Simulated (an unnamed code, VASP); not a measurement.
**Cross-check of CaF2 (Fluorite) between VASP and the unnamed code**

One calculation is typed for both programs; each brings its own data sets and cutoff. How far apart do they land? The cell comes out of the VASP series on this material, whose earlier steps may have relaxed, scaled or displaced it; both programs get it as it stands.

Main program and level: unnamed code; plane waves, with VASP 6.6.1 beside it; relaxation of cell and atoms at LDA.

## Step 1: The starting structure

The structure is cubic, space group Fm-3m (No. 225). Conventional cell: a = 5.338 Å, b = 5.338 Å, c = 5.338 Å, α = 90.00°, β = 90.00°, γ = 90.00°. Nearest to Ca lie 8 F at 2.31 Å. F has 4 Ca at 2.31 Å nearest. Farther neighbours and most contacts between anions are not listed.

Structure file:

```xyz
3
Lattice="0.0000 2.6689 2.6689 2.6689 0.0000 2.6689 2.6689 2.6689 0.0000" Properties=species:S:1:pos:R:3 pbc="T T T"
Ca    0.0000    0.0000    0.0000
F     4.0033    4.0033    4.0033
F     1.3344    1.3344    1.3344
```

## Step 2: VASP: relaxation of cell and atoms, LDA

The relaxed volume is the usual yardstick between codes: its relative difference is about their pressure difference at one cell divided by the bulk modulus.

Lines of VASP's logs that name or quote its potential files are left out.

INCAR

```
SYSTEM = CaF2
PREC = Accurate
ENCUT = 520
EDIFF = 1E-06
NELM = 100
ISMEAR = 0
SIGMA = 0.03
LREAL = .FALSE.
ALGO = Normal
GGA = CA
NBANDS = 18
LORBIT = 11
LWAVE = .FALSE.
LCHARG = .FALSE.
KPAR = 4
IBRION = 2
NSW = 50
ISIF = 3
EDIFFG = -0.01
```

POSCAR

```
CaF2
1.0
    0.0000000000      2.6688892325      2.6688892325
    2.6688892325      0.0000000000      2.6688892325
    2.6688892325      2.6688892325      0.0000000000
Ca F
1 2
Direct
    0.0000000000      0.0000000000      0.0000000000
    0.7500000000      0.7500000000      0.7500000000
    0.2500000000      0.2500000000      0.2500000000
```

KPOINTS

```
Automatic mesh
0
Gamma
8 8 8
0 0 0
```

PAW data sets: Ca_sv and F (LDA family, release 64).

Launch:

```
mpirun -np 4 vasp_std
```

Numbers of over 12 decimals in the logs are rounded to 6 here.

What it wrote:

```text
[banner, memory and clock lines left out]
running    4 mpi-ranks, on    1 nodes
 distrk:  each k-point on    1 cores,    4 groups
 distr:  one band on    1 cores,    1 groups

 POSCAR found type information on POSCAR CaF
 POSCAR found :  2 types and       3 ions
 LDA part: xc-table for (Slater(with rela. corr.)+CA(PZ))
 , standard interpolation
 POSCAR, INCAR and KPOINTS ok, starting setup
 FFT: planning ... GRIDC
 FFT: planning ... GRID_SOFT
 FFT: planning ... GRID
 WAVECAR not read
 entering main loop
       N       E                     dE             d eps       ncg     rms          rms(c)
DAV:   1     0.213587599286E+03    0.21359E+03   -0.13876E+04  1044   0.137E+03
DAV:   2    -0.100876920792E+02   -0.22368E+03   -0.21844E+03  1308   0.368E+02
DAV:   3    -0.199001218618E+02   -0.98124E+01   -0.97850E+01  1112   0.823E+01
DAV:   4    -0.202834580693E+02   -0.38334E+00   -0.38292E+00  1736   0.123E+01
DAV:   5    -0.202873537433E+02   -0.38957E-02   -0.38954E-02  1146   0.133E+00    0.770E+00
DAV:   6    -0.190688197472E+02    0.12185E+01   -0.53219E+00  1070   0.164E+01    0.303E+00
DAV:   7    -0.190270489663E+02    0.41771E-01   -0.15726E-01  1232   0.373E+00    0.165E+00
DAV:   8    -0.190068003293E+02    0.20249E-01   -0.30676E-02  1276   0.195E+00    0.169E-01
DAV:   9    -0.190072126520E+02   -0.41232E-03   -0.42887E-03  1416   0.506E-01    0.112E-01
DAV:  10    -0.190073576711E+02   -0.14502E-03   -0.40022E-04  1178   0.169E-01    0.217E-02
DAV:  11    -0.190073637040E+02   -0.60329E-05   -0.24718E-05  1182   0.522E-02    0.977E-03
DAV:  12    -0.190073629392E+02    0.76479E-06   -0.93023E-06  1660   0.283E-02
   1 F= -.19007363E+02 E0= -.19007363E+02  d E =-.190074E+02
 curvature:   0.00 expect dE= 0.000E+00 dE for cont linesearch  0.000E+00
 trial: gam= 0.00000 g(F)=  0.390E-47 g(S)=  0.129E-04 ort = 0.000E+00 (trialstep = 0.100E+01)
 search vector abs. value=  0.129E-04
 reached required accuracy - stopping structural energy minimisation
```

Hardware: 4 MPI ranks of AMD EPYC 7R43 (Zen 3), shared host.

From OUTCAR (step 2):

```text
ion  position               nearest neighbor table
   1  0.000  0.000  0.000-   2 2.31   2 2.31   2 2.31   2 2.31   3 2.31   3 2.31   3 2.31   3 2.31

  LATTYP: Found a face centered cubic cell.
 ALAT       =     5.3377784650

 Subroutine GETGRP returns: Found 48 space group operations
 (whereof 48 operations were pure point group operations)

The static configuration has the point symmetry O_h .

 Found     29 irreducible k-points:

   k-points           NKPTS =     29   k-points in BZ     NKDIM =     29   number of bands    NBANDS=     18

   dimension x,y,z NGX =    28 NGY =   28 NGZ =   28
   dimension x,y,z NGXF=    56 NGYF=   56 NGZF=   56

   ENCUT  =  520.0 eV  38.22 Ry    6.18 a.u.   7.02  7.02  7.02*2*pi/ulx,y,z

   NELECT =      24.0000    total number of electrons

 k-points in reciprocal lattice and weights: Automatic mesh
   0.00000000  0.00000000  0.00000000       0.002
   0.12500000  0.00000000  0.00000000       0.016
   0.25000000  0.00000000  0.00000000       0.016
   0.37500000  0.00000000  0.00000000       0.016
   0.50000000  0.00000000  0.00000000       0.008
   0.12500000  0.12500000  0.00000000       0.012
   0.25000000  0.12500000  0.00000000       0.047
   0.37500000  0.12500000  0.00000000       0.047
   0.50000000  0.12500000  0.00000000       0.047
[...]
-0.37500000  0.50000000  0.12500000       0.023
  -0.25000000  0.50000000  0.25000000       0.012

 average (electrostatic) potential at core
       1 -44.9618       2 -76.5062       3 -76.5062

 E-fermi :  -0.7343

 k-point     1 :       0.0000    0.0000    0.0000
  band No.  band energies     occupation
    ...
      8      -3.3710      2.00000
      9      -3.3710      2.00000
     10      -1.2394      2.00000
     11      -1.2394      2.00000
     12      -1.2394      2.00000
     13       6.3469      0.00000
     14       8.3140      0.00000
     15       8.3140      0.00000
     16      10.7791      0.00000
     17      10.7791      0.00000
    ...

 k-point     2 :       0.1250    0.0000    0.0000
  band No.  band energies     occupation
    ...
      8      -3.2896      2.00000
      9      -3.2142      2.00000
     10      -1.4444      2.00000
     11      -1.3205      2.00000
     12      -1.3205      2.00000
     13       6.7650      0.00000
     14       8.3555      0.00000
     15       8.3555      0.00000
     16      10.6069      0.00000
     17      10.7287      0.00000
    ...

 k-point     3 :       0.2500    0.0000    0.0000
  band No.  band energies     occupation
    ...
      8      -3.0788      2.00000
      9      -2.8447      2.00000
     10      -1.8701      2.00000
     11      -1.5230      2.00000
     12      -1.5230      2.00000
     13       7.6884      0.00000
     14       8.4520      0.00000
     15       8.4520      0.00000
     16      10.3251      0.00000
     17      10.6094      0.00000
    ...

  Total       -0.0163224     -0.0163224     -0.0163224     -0.0000000     -0.0000000     -0.0000000
  in kB       -0.6878167     -0.6878167     -0.6878167     -0.0000000     -0.0000000     -0.0000000
  external PRESSURE =      -0.6878167 kB  Pullay stress =       0.0000000 kB

  energy-cutoff  :      520.00
  volume of cell :       38.02
      direct lattice vectors                 reciprocal lattice vectors
     0.000000000  2.668889233  2.668889233    -0.187343856  0.187343856  0.187343856
     2.668889233  0.000000000  2.668889233     0.187343856 -0.187343856  0.187343856
     2.668889233  2.668889233  0.000000000     0.187343856  0.187343856 -0.187343856

 POSITION                                       TOTAL-FORCE (eV/Angst)
 -----------------------------------------------------------------------------------
      0.00000      0.00000      0.00000         0.000000      0.000000     -0.000000
      4.00333      4.00333      4.00333         0.000000      0.000000     -0.000000
      1.33444      1.33444      1.33444        -0.000000     -0.000000      0.000000
 -----------------------------------------------------------------------------------
    total drift:                                0.000000      0.000000      0.000000

  FREE ENERGIE OF THE ION-ELECTRON SYSTEM (eV)
  ---------------------------------------------------
  free  energy   TOTEN  =       -19.0073629392 eV

  energy  without entropy=      -19.0073629392  energy(sigma->0) =      -19.00736294

 reached required accuracy - stopping structural energy minimisation

 total charge
# of ion       s       p       d       tot
------------------------------------------
    1        2.026   5.873   0.258   8.157
    2        1.725   4.376   0.000   6.101
    3        1.725   4.376   0.000   6.101
--------------------------------------------------
tot          5.477  14.625   0.258  20.360

[... 3 further parts left out ...]
```

## Step 3: unnamed code: relaxation of cell and atoms, LDA

The unnamed code runs on its default PAW (the set named soft_2) files.

The same cell, functional (in two slightly different forms), mesh and smearing now go to the unnamed code, which takes its cutoff from its data sets.

input.yaml

```yaml
crystal:
  lattice:
    - [0.0, 2.6688892325, 2.6688892325]
    - [2.6688892325, 0.0, 2.6688892325]
    - [2.6688892325, 2.6688892325, 0.0]
  atoms:
    - { symbol: Ca, position: [0.0, 0.0, 0.0] }
    - { symbol: F, position: [0.75, 0.75, 0.75] }
    - { symbol: F, position: [0.25, 0.25, 0.25] }
hamiltonian:
  xc: lda
  pseudopotentials: { kind: paw }
kpoints:
  mp_grid: { grid: [8, 8, 8] }
scf:
  occupations: { method: gaussian, width: 0.03 }
relax:
  f_tol: 0.01
  max_steps: 60
  cell: { stress_tol: 0.05 }
output:
  forces: true
  stress: true
  write_density: true
  write_potential: true
  elf: true
  volumetric_format: npy
```

Launch:

```
dft run input.yaml --threads 4 --pin off --max-ram 9216MiB --backend cpu --events-out ev --progress --plain --runs-dir out
```

What it wrote:

```text
Engine: dft, aarch64-unknown-linux-gnu
Pseudopotentials: kind: paw
Pseudopotential: Ca, paw, valence charge 10, recommended cutoff 420 eV (normal), Ca.paw
Pseudopotential: F, paw, valence charge 7, recommended cutoff 420 eV (normal), F.paw
Functional definition: SPW92
  exchange = slater_x
  correlation = pw_c
Crystal: 3 atoms, lattice volume = 38.021 Å³
Basis set: ecut = 420 eV, 725 PW (Γ)
Bands: 16, of which v1, the nominal top of the filled ones, is band 12 counted from 1 (11 counted from 0)
Symmetry: 48 space group operations
Space group: Fm-3m (ITA 225), of the structure as read, at distance tolerance 3.4e-5 Å
k-points: 29 of 512
Non-local potential: Ca, projectors of the file, l = 0: 3, l = 1: 2, l = 2: 2
Non-local potential: F, projectors of the file, l = 0: 2, l = 1: 2, l = 2: 1
PAW form: soft (Blöchl's): semilocal exchange-correlation on the pseudo side does not see the compensation charge
PAW frozen core: Ca, regenerated for the run's functional, and the local potential with it (the file was generated under x = pbe(κ = 0.804, μ = 0.219515), c = pbe(β = 0.066725))
PAW frozen core: F, regenerated for the run's functional, and the local potential with it (the file was generated under x = pbe(κ = 0.804, μ = 0.219515), c = pbe(β = 0.066725))
PAW one-centre angular grid: Ca, 110 points (default); XC on 64 Gauss nodes
PAW one-centre angular grid: F, 110 points (default); XC on 64 Gauss nodes
Initial density: superposition of atomic densities (neutral atoms: chi_scale 0, normalization atom), corrected by the library's trained network
Initial wavefunctions: pseudopotential atomic-orbital guess
Functional: x = slater, c = lda
SCF iter   1: F=—  HF=-3366.688116 eV  |F-HF|=—  |Δ(HF+E_count)|=         —  Δρ=1.96e-2  dr2=1.04e-1  ethr=1.77e-3  ⟨swp⟩=6.4  Hψ=2845  notcnv=0
preconditioner: auto → none  [insulator: Δε(μ)=7.065 eV  Ē_g=18.348 eV  σ=0.030 eV  W_gap=1.00  n_scr=14 (ndim 8)  ℏωp=28.2 eV  f_vac=0.104  D(μ)=0.00/eV (n_scr^D=0)  ε∞_Penn≈3.4]
SCF iter   2: F=—  HF=-3366.661625 eV  |F-HF|=—  |Δ(HF+E_count)|=   2.65e-2  Δρ=1.02e-2  dr2=1.87e-2  ethr=4.32e-4  ⟨swp⟩=2.0  Hψ=1100  notcnv=0
SCF iter   3: F=—  HF=-3366.655574 eV  |F-HF|=—  |Δ(HF+E_count)|=   6.05e-3  Δρ=2.03e-3  dr2=7.96e-4  ethr=7.81e-5  ⟨swp⟩=2.0  Hψ=782  notcnv=0
SCF iter   4: F=—  HF=-3366.655335 eV  |F-HF|=—  |Δ(HF+E_count)|=   2.39e-4  Δρ=4.81e-4  dr2=2.38e-5  ethr=3.32e-6  ⟨swp⟩=2.5  Hψ=788  notcnv=0
SCF iter   5: F=—  HF=-3366.655326 eV  |F-HF|=—  |Δ(HF+E_count)|=   8.66e-6  Δρ=3.34e-5  dr2=1.67e-7  ethr=9.92e-8  ⟨swp⟩=2.3  Hψ=702  notcnv=0
SCF iter   6: F=-3366.655326 eV  HF=-3366.655326 eV  |F-HF|=2.17e-9  |Δ(HF+E_count)|=   5.38e-9  Δρ=3.33e-6  dr2=2.81e-9  ethr=4.17e-10  ⟨swp⟩=7.8  Hψ=2520  notcnv=0
SCF 1 converged in 6 iterations: F = -3366.655326 eV  dr2 = 2.81e-9
  greatest PAW one-centre occupation: 0.996 electrons in one spin orbital (limit 2), on the Ca atom at site 0 (counted from 0), in its partial waves of l = 0
relax step   1: F+E_penalty+E_count = -3366.65532613 eV  Δ(F+E_penalty+E_count) = +0.000e0 eV  max|allowed force component| = 6.939e-18 eV/Å  Δτ_max = 0.0000 Å  P = -0.666 GPa  Ω = 38.021 Å³  (6 SCF iters, dr2 threshold 1.00e-7 eV, accepted)
[...]
relax step   2: F+E_penalty+E_count = -3366.65687127 eV  Δ(F+E_penalty+E_count) = -1.545e-3 eV  max|allowed force component| = 1.696e-17 eV/Å  Δτ_max = 0.0000 Å  P = -0.101 GPa  Ω = 37.825 Å³  energy of the carried Pulay correction = +1.076e-3 eV  (4 SCF iters, dr2 threshold 3.00e-7 eV, accepted)
[...]
relax step   3: F+E_penalty+E_count = -3366.65707482 eV  Δ(F+E_penalty+E_count) = -2.036e-4 eV  max|allowed force component| = 2.159e-17 eV/Å  Δτ_max = 0.0000 Å  P = +0.002 GPa  Ω = 37.790 Å³  energy of the carried Pulay correction = +1.269e-3 eV  (4 SCF iters, dr2 threshold 2.57e-8 eV, accepted)
[...]
relax step   4: F+E_penalty+E_count = -3366.65595694 eV  Δ(F+E_penalty+E_count) = +1.118e-3 eV  max|allowed force component| = 2.621e-17 eV/Å  Δτ_max = 0.0000 Å  P = -0.060 GPa  Ω = 37.790 Å³  stress off target by 6.02e-2 GPa  SCF on the basis re-selected at this cell (its energy is not comparable with the rows above)  (5 SCF iters)
[...]
relax step   5: F+E_penalty+E_count = -3366.65607270 eV  Δ(F+E_penalty+E_count) = -1.158e-4 eV  max|allowed force component| = 2.621e-17 eV/Å  Δτ_max = 0.0000 Å  P = -0.003 GPa  Ω = 37.770 Å³  energy of the carried Pulay correction = +1.118e-4 eV  (4 SCF iters, dr2 threshold 9.07e-9 eV, accepted)
[...]
relax step   6: F+E_penalty+E_count = -3366.65607270 eV  Δ(F+E_penalty+E_count) = -2.560e-10 eV  max|allowed force component| = 2.621e-17 eV/Å  Δτ_max = 0.0000 Å  P = -0.005 GPa  Ω = 37.770 Å³  stress off target by 5.14e-3 GPa  SCF on the basis re-selected at this cell (its energy is not comparable with the rows above)  (5 SCF iters)
basis re-selected at this cell: Δ(F+E_penalty+E_count) = -2.560e-10 eV, ΔP = -0.002 GPa vs the last step (what re-selecting the basis moved, of the pressure what is left beyond the Pulay correction that the steps carried, after the strain that the cell walked since its last selection, with what the two solves' SCF thresholds leave and, on support functions, any second-order correction that the steps lacked; it is no  [...]
SCF converged after 5 iterations
Free energy (F): -3366.656073 eV
Harris-Foulkes:  -3366.656073 eV  (|F-HF|=5.00e-12)
Internal energy: -3366.656073 eV  (E = F + TS)
E sigma→0 (E₀):  -3366.656073 eV
Fermi energy:    7.344724 eV
--- Per-component energies (eV) ---
  E_band       = -173.913325
  E_kinetic    = 691.832896
  E_local      = -1725.576206  (includes V_loc(G=0)·N_el)
  E_nonlocal   = 218.438276
  E_hartree    = 608.372461
  E_xc         = -293.504381
  E_vxc        = -374.962395  (∫ρ·V_xc dr)
  E_paw        = -1191.637564  (= ΣΔE_a)
  E_vpaw       = -200.394942  (= ΣTr[D̂ρ^β])
  E_aug_tail   = 0.004083  (compensation charges beyond the density's cutoff)
  E_ewald      = -1675.095307
  E_core_change = 0.509669  (= ΣΔE_core)
  E_smearing   = -0.000000  (= −TS)
  E_closure    = 0.000000  (closes the sum)
  Σ components = -3366.656073   (vs F -3366.656073, Δ=0.00e0)
--- Forces (eV/Å), atoms counted from 1 ---
  atom   1  Ca     0.00000000    -0.00000000     0.00000000
  atom   2  F      0.00000000    -0.00000000    -0.00000000
  atom   3  F     -0.00000000     0.00000000     0.00000000
  max |Σ_I F_I| component: 9.25e-18 eV/Å
--- Stress (GPa, compression-positive) ---
       -0.005138      -0.000000      -0.000000
       -0.000000      -0.005138      -0.000000
       -0.000000      -0.000000      -0.005138
  P = ⅓ Tr σ = -0.0051 GPa (-0.051 kbar)
--- Band table (eV; the first three rows and the last of 29) ---
  k-point 0: bands = [... 8 lower, 1.2407, 3.3831, 3.3831, 3.3831, 11.0353, 12.9775, 12.9775, 15.4571]
  k-point 1: bands = [... 8 lower, 1.3986, 3.1779, 3.3010, 3.3010, 11.4535, 13.0192, 13.0192, 15.2851]
  k-point 2: bands = [... 8 lower, 1.7693, 2.7511, 3.0975, 3.0975, 12.3750, 13.1162, 13.1162, 15.0034]
  k-point 28: bands = [... 8 lower, 2.5117, 2.5117, 3.3305, 3.5510, 12.0941, 13.6735, 13.9753, 13.9753]
--- Relaxed structure (4 steps of the walk, 4 accepted, 2 SCFs on fresh bases) ---
  F+E_penalty+E_count = -3366.65607270 eV   max|allowed force component| = 2.621e-17 eV/Å   (the final SCF, on the basis selected at the relaxed cell)
  cell:  # Å, volume = 37.7700 Å³
    - [0, 2.663006, 2.663006]
    - [2.663006, 0, 2.663006]
    - [2.663006, 2.663006, 0]
  atoms:
    - { symbol: Ca, position: [0, 0, 0] }
    - { symbol: F, position: [0.750000, 0.750000, 0.750000] }
    - { symbol: F, position: [0.25, 0.25, 0.25] }
```

It took 3 s on 4 threads of Arm Neoverse V1, shared host; peak memory 0.31 GiB.

## Step 4: Side by side

Known differences besides the PAW data sets themselves: the two LDA forms differ slightly; both relaxations stop at a tolerance, which leaves soft axes loose, and VASP keeps its plane-wave basis; the cutoff is 420 eV in the unnamed code and 520 eV in VASP; the unnamed code makes its cores anew for this functional, VASP keeps those of its LDA data sets; the unnamed code adds a Pulay correction to the stress that steers its cell, VASP none. Total energies have different zeros and are not compared.

The two programs side by side:

```tsv
quantity	unnamed code	VASP	difference
volume (Å³)	37.77	38.02	-0.66 %
edge a after relaxation, in the typed setting (Å)	3.766	3.774	-0.22 %
```

The walks stopped with -0.01 GPa left in the unnamed code and -0.07 GPa in VASP; each walk ends within a tolerance, so the volume difference is uncertain by about these residues over the bulk modulus, most in soft cells.

## Step 5: Results

```
difference in volume (relaxation of cell and atoms, LDA) : -0.66 %
```

What this shows: The difference in volume is -0.66 % (relaxation of cell and atoms, LDA), within the 1.2 % picked in this series as the mark of a large difference, as far as the stopping tolerances let one tell. Differences of this kind measure data sets and numerical settings, not the functional's error against experiment.

[Lines on the potential files, build, host, timing and source positions are cut from VASP's logs without a mark.]

[Logs are printed without paths, hosts, clocks, repeated set-up lines and the standing remarks that a program may print on its own settings, such as how far it seeks lower states.]

[Hosts, paths, dates, database ids (printed as entryN), source tags and the programs' standing remarks are cut or masked in the printed files.]
